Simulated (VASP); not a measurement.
# BaAs2Ru2 (I4/mmm) in VASP: single point with PBEsol

Aim: the single point of BaAs2Ru2 with PBEsol.

All numbers are computed with VASP 6.6.1; they aren't measurements. Logs are shortened: lines on timing, memory, paths and dates and some standing lists are left out, and cuts for length are marked.

### Step 1. The cell of the first run

The structure is tetragonal, space group I4/mmm (No. 139). The conventional cell has a = 4.142 Å, b = 4.142 Å, c = 12.059 Å, α = 90.00°, β = 90.00°, γ = 90.00°. Ba (site symmetry 4/mmm) has 10 As at 3.43 to 4.24 Å and 8 Ru at 3.66 Å and 4 Ba at 4.14 Å within 4.5 Å. As (site symmetry 4mm) has 4 Ru at 2.41 Å within 3.2 Å. Within 3.2 Å of Ru (site symmetry -4m2) lie 4 As at 2.41 Å and 4 Ru at 2.93 Å.

### Step 2. Single point, PBEsol

INCAR reads:

```
PREC = Accurate ; ENCUT = 520
EDIFF = 1E-6 ; ISMEAR = 0
SIGMA = 0.1 ; LREAL = False
LASPH = True ; NELM = 80
ALGO = Fast ; ISIF = 2
LWAVE = False ; LCHARG = False
GGA = PS ; NBANDS = 32
```

KPOINTS reads:

```
regular mesh
0
Gamma
  12 12 12
```

POSCAR reads:

```
BaAs2Ru2
1.0
   -2.0711868721      2.0711868721      6.0293919876
    2.0711868721     -2.0711868721      6.0293919876
    2.0711868721      2.0711868721     -6.0293919876
Ba As Ru
1 2 2
Direct
    0.0000000000      0.0000000000      0.0000000000
    0.6480117213      0.6480117213      0.0000000000
    0.3519882787      0.3519882787      0.0000000000
    0.7500000000      0.2500000000      0.5000000000
    0.2500000000      0.7500000000      0.5000000000
```

Potentials or basis: VASP PAW PBE potentials, release 64 (Ba_sv, As, Ru_pv).

Command:

```
> cat potpaw_PBE.64/Ba_sv/POTCAR potpaw_PBE.64/As/POTCAR potpaw_PBE.64/Ru_pv/POTCAR > POTCAR
> mpirun -np 1 vasp_std > vasp.out
```

OUTCAR:

```text
PREC = Accurate
   ENCUT = 520
   EDIFF = 1E-6
   ISMEAR = 0
   LREAL = False
   LASPH = True
   NELM = 80
   ISIF = 2
   GGA = PS

 ion  position               nearest neighbor table
   1  0.000  0.000  0.000-   2 3.43   2 3.43   2 3.43   3 3.43   2 3.43   3 3.43   3 3.43   3 3.43
                             5 3.66   4 3.66   5 3.66   4 3.66   4 3.66   4 3.66   5 3.66   5 3.66
   2  0.648  0.648  0.000-   5 2.41   4 2.41   4 2.41   5 2.41   1 3.43   1 3.43   1 3.43   1 3.43

   3  0.352  0.352  0.000-   5 2.41   4 2.41   4 2.41   5 2.41   1 3.43   1 3.43   1 3.43   1 3.43

   4  0.750  0.250  0.500-   3 2.41   2 2.41   3 2.41   2 2.41   5 2.93   5 2.93   5 2.93   5 2.93
                             1 3.66   1 3.66   1 3.66   1 3.66
   5  0.250  0.750  0.500-   3 2.41   2 2.41   3 2.41   2 2.41   4 2.93   4 2.93   4 2.93   4 2.93
                             1 3.66   1 3.66   1 3.66   1 3.66

  LATTYP: Found a body centered tetragonal cell.
 ALAT       =     4.1423737442
 C/A-ratio  =     2.9110806315

  Lattice vectors:

 A1 = (  -2.0711868721,   2.0711868721,   6.0293919876)
 A2 = (   2.0711868721,  -2.0711868721,   6.0293919876)
 A3 = (   2.0711868721,   2.0711868721,  -6.0293919876)

Analysis of symmetry for initial positions (statically):
=====================================================================
 Subroutine PRICEL returns:
 Original cell was already a primitive cell.

 Routine SETGRP: Setting up the symmetry group for a
 body centered tetragonal supercell.

 Subroutine GETGRP returns: Found 16 space group operations
 (whereof 16 operations were pure point group operations)
 out of a pool of 16 trial point group operations.

The static configuration has the point symmetry D_4h.

Analysis of symmetry for dynamics (positions and initial velocities):
=====================================================================
 Subroutine PRICEL returns:
 Original cell was already a primitive cell.

 Routine SETGRP: Setting up the symmetry group for a
 body centered tetragonal supercell.

 Subroutine GETGRP returns: Found 16 space group operations
 (whereof 16 operations were pure point group operations)
 out of a pool of 16 trial point group operations.

The dynamic configuration has the point symmetry D_4h.

 Subroutine INISYM returns: Found 16 space group operations
 (whereof 16 operations are pure point group operations),
[... 102 lines left out ...]
   EDIFF  = 0.1E-05   stopping-criterion for ELM
   LREAL  =      F    real-space projection
   EDIFFG = 0.1E-04   stopping-criterion for IOM
   NSW    =      0    number of steps for IOM
   IBRION =     -1    ionic relax: 0-MD 1-quasi-New 2-CG
   NFREE  =      0    steps in history (QN), initial steepest desc. (CG)
   ISIF   =      2    stress and relaxation
   ISYM   =      2    0-nonsym 1-usesym 2-fastsym
   POTIM  = 0.5000    time-step for ionic-motion
   TEBEG  =    0.0;   TEEND  =   0.0 temperature during run
   PSTRESS=    0.0 pullay stress
   NELECT =      48.0000    total number of electrons
   NUPDOWN=      -1.0000    fix difference up-down
   EMIN   =  10.00;   EMAX   =-10.00  energy-range for DOS
   EFERMI =   0.00;   METHOD = LEGACY
   ISMEAR =     0;   SIGMA  =   0.10  broadening in eV -4-tet -1-fermi 0-gaus
   EFERMI_NEDOS =   21; number of points for ismear=-14 and -15
   IALGO  =     68    algorithm
   IMIX   =      4    mixing-type and parameters
     AMIX     =   0.40;   BMIX     =  1.00
     AMIX_MAG =   1.60;   BMIX_MAG =  1.00
  volume/ion in A,a.u.               =      20.69       139.64
  Fermi-wavevector in a.u.,A,eV,Ry     =   1.267354  2.394951 21.853484  1.606186
  Thomas-Fermi vector in A             =   2.400506
   LORBIT       =      0    0 simple, 1 ext, 2 COOP (PROOUT), +10 PAW based schemes
   GGA     = PS    functional components
   LHFCALC =     F    Hartree Fock is set to
   AEXX    =    0.0000 exact exchange contribution
   IVDW    =     0    specifies the selected vdW correction
   LEPSILON=     F    determine dielectric tensor
   LRPA    =     F    only Hartree local field effects (RPA)
 non-spin polarized calculation
 RMM-DIIS sequential band-by-band and
 Gauss-broadening in eV      SIGMA  =   0.10
  energy-cutoff  :      520.00
  volume of cell :      103.46
 maximum number of plane-waves:      2823
 NGX is ok and might be reduce to    50
   NGX = 25   NGY = 25   NGZ = 25

 number of electron      48.0000005 magnetization

 Free energy of the ion-electron system (eV)
  ---------------------------------------------------
  ext. energy  EPLUGINS =         0.00000000
  ---------------------------------------------------
  free energy    TOTEN  =       -36.08076559 eV

  energy without entropy =      -36.07275606  energy(sigma->0) =      -36.07676083

 E-fermi :   6.7291     XC(G=0): -11.0694

 val. band max:        6.7242551650   @ k =   0.5000   0.5000   0.2500
 cond. band min:       6.7328612658   @ k =  -0.2500  -0.3333   0.2500
 fundamental gap:      0.0086061008
 Fermi energy:         6.7291381767

 k-point     1 :       0.0000    0.0000    0.0000
  band No.  band energies     occupation
      1     -35.7599      2.00000
      2     -35.7599      2.00000
      3     -35.5329      2.00000
      4     -35.5329      2.00000
      5     -35.4797      2.00000
      6     -35.4192      2.00000
[... 829 lines left out ...]
     31      11.2374      0.00000
     32      11.7101      0.00000

 [... further k-points ...]

------------------------ aborting loop because EDIFF is reached ----------------------------------------

  FORCE on cell =-STRESS in cart. coord.  units (eV):
  Direction    XX          YY          ZZ          XY          YZ          ZX
  --------------------------------------------------------------------------------------
  -------------------------------------------------------------------------------------
  Total        0.4950532      0.4950532      0.4587218      0.0000000      0.0000000      0.0000000
  in kB        7.6663800      7.6663800      7.1037541      0.0000000      0.0000000      0.0000000
  external PRESSURE =       7.4788381 kB  Pullay stress =       0.0000000 kB

 VOLUME and BASIS-vectors are now :
 -----------------------------------------------------------------------------
  energy-cutoff  :      520.00
  volume of cell :      103.46
      direct lattice vectors                 reciprocal lattice vectors
    -2.071186872  2.071186872  6.029391988     0.000000000  0.241407478  0.082927101
     2.071186872 -2.071186872  6.029391988     0.241407478  0.000000000  0.082927101
     2.071186872  2.071186872 -6.029391988     0.241407478  0.241407478  0.000000000

 POSITION                                       TOTAL-FORCE (eV/Angst)
 -----------------------------------------------------------------------------------
      0.00000      0.00000      0.00000         0.000000      0.000000      0.000000
      0.00000      0.00000      7.81423        -0.000000     -0.000000     -0.005858
      0.00000      0.00000      4.24455         0.000000      0.000000      0.005858
      0.00000      2.07119      3.01470         0.000000      0.000000      0.000000
      2.07119      0.00000      3.01470         0.000000      0.000000      0.000000
 -----------------------------------------------------------------------------------
    total drift:                               -0.000000      0.000000      0.000000

  FREE ENERGIE OF THE ION-ELECTRON SYSTEM (eV)
  ---------------------------------------------------
  free  energy   TOTEN  =       -36.0807655923 eV

  energy  without entropy=      -36.0727560648  energy(sigma->0) =      -36.07676083
```

It took 16 min on 1 thread of Intel Xeon Platinum 8488C (Sapphire Rapids), shared host; peak memory 0.73 GiB.

What came out:

| Item | Value |
| --- | --- |
| Free energy | -36.0808 eV |
| Pressure | 0.7 GPa |
| Largest force | 0.006 eV/Å |
| Band gap on the k mesh | zero (bands 24 and 25 overlap by 1.16 eV) |

Forces in eV/Å, atoms in the order of the input:
```
Ba   0.000  0.000  0.000
As   0.000  0.000 -0.006
As   0.000  0.000  0.006
Ru   0.000  0.000  0.000
Ru   0.000  0.000  0.000
```

Caveat: the PAW data sets were made with another functional, which shifts forces and pressure a little; spin-orbit coupling is left out, which moves the levels of the heavy elements.
